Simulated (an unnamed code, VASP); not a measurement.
## Cross-check of FeO (Wuestite) between VASP and the unnamed code

Aim: how closely do two programs agree when they are given the same cell, functional and k mesh? The cell comes out of the VASP series on this material, whose earlier steps may have relaxed, scaled or displaced it; both programs get it as it stands.

Method: plane waves, with VASP 6.6.1 beside it; single point at r2SCAN and band structure at r2SCAN, in the unnamed code.

In doubt: warnings of the run leave room for a lower electronic state, so energies may not be the lowest and differences between runs may mislead; on Fe and Co compounds r2SCAN can change the orbital order between nearby geometries, unless the shell is half filled, which bears on forces and vibrations.

## Step 1: Starting point

It takes space group R-3m (No. 166, trigonal). Conventional cell: a = 3.038 Å, b = 3.038 Å, c = 7.559 Å, α = 90.00°, β = 90.00°, γ = 120.00°. Fe has 6 O at 2.16 Å nearest. Nearest to O lie 6 Fe at 2.16 Å. Farther neighbours and most contacts between anions are not listed.

## Step 2: VASP: single point, r2SCAN

With cell and atoms fixed, the geometry can't cause a difference; cores, projectors, grids and the points listed under the comparison can.

Lines of VASP's logs that name or quote its potential files are left out.

Contents of INCAR:

```
SYSTEM = FeO
PREC = Accurate
ENCUT = 520
EDIFF = 1E-06
NELM = 100
ISMEAR = 0
SIGMA = 0.05
LREAL = .FALSE.
ALGO = Normal
METAGGA = R2SCAN
LASPH = .TRUE.
NBANDS = 22
ISPIN = 2
MAGMOM = 3 -3 0 0
LMAXMIX = 4
LORBIT = 11
LWAVE = .FALSE.
LCHARG = .FALSE.
KPAR = 4
ISIF = 2
```

Contents of POSCAR:

```
FeO
1.0
    1.5188209023      0.8768916568      2.5195772846
   -1.5188209023      0.8768916568      2.5195772846
    0.0000000000     -3.5075666270      5.0391545692
Fe O
2 2
Direct
    0.0000000000      0.0000000000      0.0000000000
    0.0000000000      0.0000000000      0.5000000000
    0.5000000000      0.5000000000      0.2500000000
    0.5000000000      0.5000000000      0.7500000000
```

Contents of KPOINTS:

```
Automatic mesh
0
Gamma
9 9 5
0 0 0
```

The projector-augmented-wave data sets are Fe and O (PBE family, release 64).

Command:

```sh
$ mpirun -np 4 vasp_std
```

Numbers of over 12 decimals in the logs are rounded to 6 here.

The log of the run:

```text
[banner, memory and clock lines left out]
running    4 mpi-ranks, on    1 nodes
 distrk:  each k-point on    1 cores,    4 groups
 distr:  one band on    1 cores,    1 groups

 POSCAR found type information on POSCAR FeO
 POSCAR found :  2 types and       4 ions
|                                                                             |
|               ----> ADVICE to this user running VASP <----                  |
|                                                                             |
|     You enforced a specific xc type in the INCAR file but a different       |
|     [... a line on the potential file left out ...]
|     I HOPE YOU KNOW WHAT YOU ARE DOING!                                     |
|                                                                             |

 LDA part: xc-table for (None), standard interpolation
 POSCAR, INCAR and KPOINTS ok, starting setup
 FFT: planning ... GRIDC
 FFT: planning ... GRID_SOFT
 FFT: planning ... GRID
 WAVECAR not read
 entering main loop
       N       E                     dE             d eps       ncg     rms          rms(c)
DAV:   1     0.234444843916E+03    0.23444E+03   -0.13990E+04 10320   0.158E+03
DAV:   2    -0.248503535431E+02   -0.25930E+03   -0.23973E+03 10314   0.358E+02
DAV:   3    -0.555840315410E+02   -0.30734E+02   -0.29060E+02 12570   0.142E+02
DAV:   4    -0.566096860400E+02   -0.10257E+01   -0.10207E+01 11064   0.284E+01
DAV:   5    -0.566309129494E+02   -0.21227E-01   -0.21215E-01 12328   0.384E+00    0.247E+01
DAV:   6    -0.471991672825E+02    0.94317E+01   -0.71835E+01 13574   0.114E+02    0.327E+01
DAV:   7    -0.453257728342E+02    0.18734E+01   -0.12477E+01 10778   0.686E+01    0.147E+01
DAV:   8    -0.454460529838E+02   -0.12028E+00   -0.13538E+00 12456   0.865E+00    0.913E+00
DAV:   9    -0.454314390281E+02    0.14614E-01   -0.49565E-01 15994   0.745E+00    0.140E+00
DAV:  10    -0.454587628867E+02   -0.27324E-01   -0.12374E-01 14506   0.518E+00    0.726E-01
DAV:  11    -0.454603001307E+02   -0.15372E-02   -0.38984E-02 15048   0.237E+00    0.431E-01
DAV:  12    -0.454633855079E+02   -0.30854E-02   -0.85740E-03 15414   0.810E-01    0.501E-01
DAV:  13    -0.454595322449E+02    0.38533E-02   -0.14346E-02 14836   0.981E-01    0.369E-01
DAV:  14    -0.454581230214E+02    0.14092E-02   -0.12602E-02 15872   0.978E-01    0.210E-01
DAV:  15    -0.454588838673E+02   -0.76085E-03   -0.10102E-02 15420   0.766E-01    0.135E-01
DAV:  16    -0.454594607843E+02   -0.57692E-03   -0.13971E-03 15276   0.360E-01    0.866E-02
DAV:  17    -0.454595868557E+02   -0.12607E-03   -0.71227E-04 15288   0.277E-01    0.774E-02
DAV:  18    -0.454595185844E+02    0.68271E-04   -0.65207E-04 15094   0.355E-01    0.593E-02
DAV:  19    -0.454594631212E+02    0.55463E-04   -0.50923E-04 15968   0.234E-01    0.343E-02
DAV:  20    -0.454594579431E+02    0.51781E-05   -0.35442E-04 15808   0.151E-01    0.107E-02
DAV:  21    -0.454594735149E+02   -0.15572E-04   -0.23555E-05 14504   0.438E-02    0.486E-03
DAV:  22    -0.454594740252E+02   -0.51034E-06   -0.12194E-06  6422   0.183E-02
   1 F= -.45459474E+02 E0= -.45455759E+02  d E =-.743084E-02  mag=    -0.0000
```

Parts of OUTCAR (step 2):

```text
ion  position               nearest neighbor table
   1  0.000  0.000  0.000-   4 2.16   3 2.16   4 2.16   3 2.16   4 2.16   3 2.16   2 3.04   2 3.04
                             2 3.04   2 3.04   2 3.07   2 3.07
   2  0.000  0.000  0.500-   3 2.16   4 2.16   4 2.16   3 2.16   4 2.16   3 2.16   1 3.04   1 3.04
                             1 3.04   1 3.04   1 3.07   1 3.07
   3  0.500  0.500  0.250-   1 2.16   2 2.16   2 2.16   1 2.16   2 2.16   1 2.16
   4  0.500  0.500  0.750-   2 2.16   1 2.16   2 2.16   1 2.16   2 2.16   1 2.16

  LATTYP: Found a base centered monoclinic cell.
 ALAT       =     5.3356194283
 B/A-ratio  =     0.5693138061
 C/A-ratio  =     0.9860804376
 COS(beta)  =    -0.3286934792

 Subroutine GETGRP returns: Found  4 space group operations
 (whereof  4 operations were pure point group operations)

The static configuration has the point symmetry C_2h.

 Found    115 irreducible k-points:

   k-points           NKPTS =    115   k-points in BZ     NKDIM =    115   number of bands    NBANDS=     22

   dimension x,y,z NGX =    24 NGY =   24 NGZ =   48
   dimension x,y,z NGXF=    48 NGYF=   48 NGZF=   96

   ENCUT  =  520.0 eV  38.22 Ry    6.18 a.u.   5.71  5.71 11.42*2*pi/ulx,y,z

   NELECT =      28.0000    total number of electrons

 k-points in reciprocal lattice and weights: Automatic mesh
   0.00000000  0.00000000  0.00000000       0.002
   0.11111111  0.00000000  0.00000000       0.010
   0.22222222  0.00000000  0.00000000       0.010
   0.33333333  0.00000000  0.00000000       0.010
   0.44444444  0.00000000  0.00000000       0.010
   0.11111111  0.11111111  0.00000000       0.005
   0.22222222  0.11111111  0.00000000       0.010
   0.33333333  0.11111111 -0.00000000       0.010
   0.44444444  0.11111111  0.00000000       0.010
[...]
-0.11111111 -0.22222222  0.40000000       0.010
  -0.11111111 -0.11111111  0.40000000       0.005

 average (electrostatic) potential at core
       1 -49.1010       2 -49.1010       3 -73.9910       4 -73.9910

 E-fermi :   6.3649

 spin component 1
 k-point     1 :       0.0000    0.0000    0.0000
  band No.  band energies     occupation
    ...
     11       2.3654      1.00000
     12       3.5888      1.00000
     13       3.6361      1.00000
     14       6.1316      1.00000
     15       6.2316      0.99992
     16       6.9587      0.00000
     17       7.1409      0.00000
     18       8.7243      0.00000
     19       8.7802      0.00000
     20      10.8673      0.00000
    ...

 k-point     2 :       0.1111    0.0000    0.0000
  band No.  band energies     occupation
    ...
     11       2.6631      1.00000
     12       3.8776      1.00000
     13       3.9119      1.00000
     14       6.1188      1.00000
     15       6.2719      0.99572
     16       7.1456      0.00000
     17       7.7661      0.00000
     18       8.5758      0.00000
     19       8.6412      0.00000
     20      11.6593      0.00000
    ...

 k-point     3 :       0.2222    0.0000    0.0000
  band No.  band energies     occupation
    ...
     10       2.7313      1.00000
     11       2.8171      1.00000
     12       4.1749      1.00000
     13       4.2008      1.00000
     14       5.9770      1.00000
     15       6.5288      0.00000
     16       7.2385      0.00000
     17       8.4745      0.00000
     18       8.5469      0.00000
     19       9.2882      0.00000
    ...

 k-point     4 :       0.3333    0.0000    0.0000
  band No.  band energies     occupation
    ...
     10       2.7887      1.00000
     11       2.9022      1.00000
     12       4.1209      1.00000
     13       4.2298      1.00000
     14       5.9172      1.00000
     15       6.8019      0.00000
     16       7.4245      0.00000
     17       8.6055      0.00000
     18       8.7588      0.00000
     19      10.4775      0.00000
    ...

 k-point     5 :       0.4444    0.0000    0.0000
  band No.  band energies     occupation
    ...
     10       2.7780      1.00000
     11       2.8921      1.00000
     12       3.9595      1.00000
     13       4.1466      1.00000
     14       5.9700      1.00000
     15       6.9679      0.00000
     16       7.5999      0.00000
     17       8.8161      0.00000
     18       8.9972      0.00000
     19      10.8637      0.00000
    ...

 k-point     6 :       0.1111    0.1111    0.0000
  band No.  band energies     occupation
    ...
     11       2.7674      1.00000
     12       3.6654      1.00000
     13       3.8383      1.00000
     14       6.1145      1.00000
     15       6.3053      0.95407
     16       7.1141      0.00000
     17       7.7690      0.00000
     18       8.6787      0.00000
     19       8.7847      0.00000
     20      11.5848      0.00000
    ...

  Total       -2.0080081     -0.1427283     -2.2026985      0.0000000     -0.7453953      0.0000000
  in kB      -79.8940803     -5.6788337    -87.6403695      0.0000000    -29.6575846      0.0000000
  external PRESSURE =     -57.7377612 kB  Pullay stress =       0.0000000 kB

  energy-cutoff  :      520.00
  volume of cell :       40.27
      direct lattice vectors                 reciprocal lattice vectors
     1.518820902  0.876891657  2.519577285     0.329202738  0.190065290  0.132297324
    -1.518820902  0.876891657  2.519577285    -0.329202738  0.190065290  0.132297324
     0.000000000 -3.507566627  5.039154569     0.000000000 -0.190065290  0.066148662

 POSITION                                       TOTAL-FORCE (eV/Angst)
 -----------------------------------------------------------------------------------
      0.00000      0.00000      0.00000         0.000000      0.000000      0.000000
      0.00000     -1.75378      2.51958         0.000000      0.000000      0.000000
      0.00000      0.00000      3.77937        -0.000000      0.000000      0.000000
      0.00000     -1.75378      6.29894         0.000000     -0.000000     -0.000000
 -----------------------------------------------------------------------------------
    total drift:                               -0.000000     -0.000000     -0.000000

  FREE ENERGIE OF THE ION-ELECTRON SYSTEM (eV)
  ---------------------------------------------------
  free  energy   TOTEN  =       -45.4594740252 eV

  energy  without entropy=      -45.4520431849  energy(sigma->0) =      -45.45575861

 total charge
# of ion       s       p       d       tot
------------------------------------------
    1        0.275   0.353   6.089   6.717
    2        0.275   0.353   6.089   6.717
    3        1.561   3.468   0.000   5.029
    4        1.561   3.468   0.000   5.029
--------------------------------------------------
tot          3.673   7.642  12.178  23.492

 magnetization (x)
# of ion       s       p       d       tot
------------------------------------------
    1        0.010   0.005   3.558   3.573
    2       -0.010  -0.005  -3.558  -3.573
    3        0.000   0.000   0.000   0.000
    4        0.000   0.000   0.000   0.000
--------------------------------------------------
tot          0.000   0.000   0.000   0.000

[... 1 further part left out ...]
```

The magnetic state follows from one typed start and may not be the lowest. The PAW data sets were made with PBE, which is usual practice but a small mismatch for other functionals. At this level the cell is under a tension of 5.8 GPa, so at these settings it is away from equilibrium. Oxides and halides of Fe are often magnetic insulators, and a metal at this level, without U or exact exchange, may be an artefact.

[end of part 1 of 3]

[Lines on the potential files, build, host, timing and source positions are cut from VASP's logs without a mark.]

[Logs are printed without paths, hosts, clocks, repeated set-up lines and the standing remarks that a program may print on its own settings, such as how far it seeks lower states.]

[Hosts, paths, dates, database ids (printed as entryN), source tags and the programs' standing remarks are cut or masked in the printed files.]
